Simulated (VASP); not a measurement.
## LuN in VASP 6.6.1, single-point calculation

INCAR

```
NSW = 0
LWAVE = .FALSE.
LCHARG = .FALSE.
NBANDS = 14
ISMEAR = -1
NELM = 60
ENCUT = 520
PREC = Accurate
SIGMA = 0.02
LASPH = .TRUE.
GGA = PE
LREAL = Auto
ISIF = 2
IBRION = -1
EDIFF = 1E-7
```

KPOINTS

```
KPOINTS created by Atomic Simulation Environment
0
Gamma
10 10 10
0 0 0
```

POSCAR

```
Lu N
 1.0000000000000000
     0.0000000000000000    2.3210555589999999    2.3210555589999999
     2.3210555589999999    0.0000000000000000    2.3210555589999999
     2.3210555589999999    2.3210555589999999    0.0000000000000000
 Lu  N
   1   1
Cartesian
  0.0000000000000000  0.0000000000000000  0.0000000000000000
  2.3210555589999999  2.3210555589999999  2.3210555589999999
```

The recommended PBE PAW datasets give the neutral cell 14 valence electrons.

Command

```
mpirun -np 1 vasp_std
```

Question: Predict the outcome of this run.

Answer: It converged. Results: gap between bands v and c on the k mesh 0.06 eV; least direct gap on the k mesh 0.58 eV; pressure 14.7 GPa. Band v is the last that the valence electrons fill when counted band by band, and c is the next.

OSZICAR

```
N       E                     dE             d eps       ncg     rms          rms(c)
DAV:   1     0.439460805315E+02    0.43946E+02   -0.66045E+03  1928   0.118E+03
DAV:   2    -0.162638700872E+02   -0.60210E+02   -0.55922E+02  2146   0.462E+02
DAV:   3    -0.187046979660E+02   -0.24408E+01   -0.24308E+01  1906   0.781E+01
DAV:   4    -0.187169722071E+02   -0.12274E-01   -0.12270E-01  1898   0.320E+00
DAV:   5    -0.187170806107E+02   -0.10840E-03   -0.10840E-03  1786   0.222E-01    0.315E+01
DAV:   6    -0.165035730065E+02    0.22135E+01   -0.92066E+00  2068   0.325E+01    0.261E+01
DAV:   7    -0.164661581019E+02    0.37415E-01   -0.51623E-01  1976   0.766E+00    0.168E+01
DAV:   8    -0.164726389822E+02   -0.64809E-02   -0.41317E-02  2022   0.364E+00    0.305E+00
DAV:   9    -0.164717459802E+02    0.89300E-03   -0.22871E-03  2044   0.499E-01    0.443E-01
DAV:  10    -0.164718544832E+02   -0.10850E-03   -0.26473E-04  2088   0.206E-01    0.121E-01
DAV:  11    -0.164718475152E+02    0.69679E-05   -0.36626E-05  2028   0.662E-02    0.247E-02
DAV:  12    -0.164718477709E+02   -0.25562E-06   -0.29076E-06  2004   0.143E-02    0.519E-03
DAV:  13    -0.164718477894E+02   -0.18514E-07   -0.30915E-08   778   0.185E-03
   1 F= -.16471848E+02 E0= -.16471793E+02  d E =-.109107E-03
```

On sound settings PBE gives a gap of 0.06 eV on its mesh and a pressure of 14.7 GPa for the intended cell.

Time and hardware: the VASP run behind this (2 atoms in its input) needed 22 s of wall time on one MPI rank of Intel Xeon Platinum 8488C. The host was shared, so the time is rough.
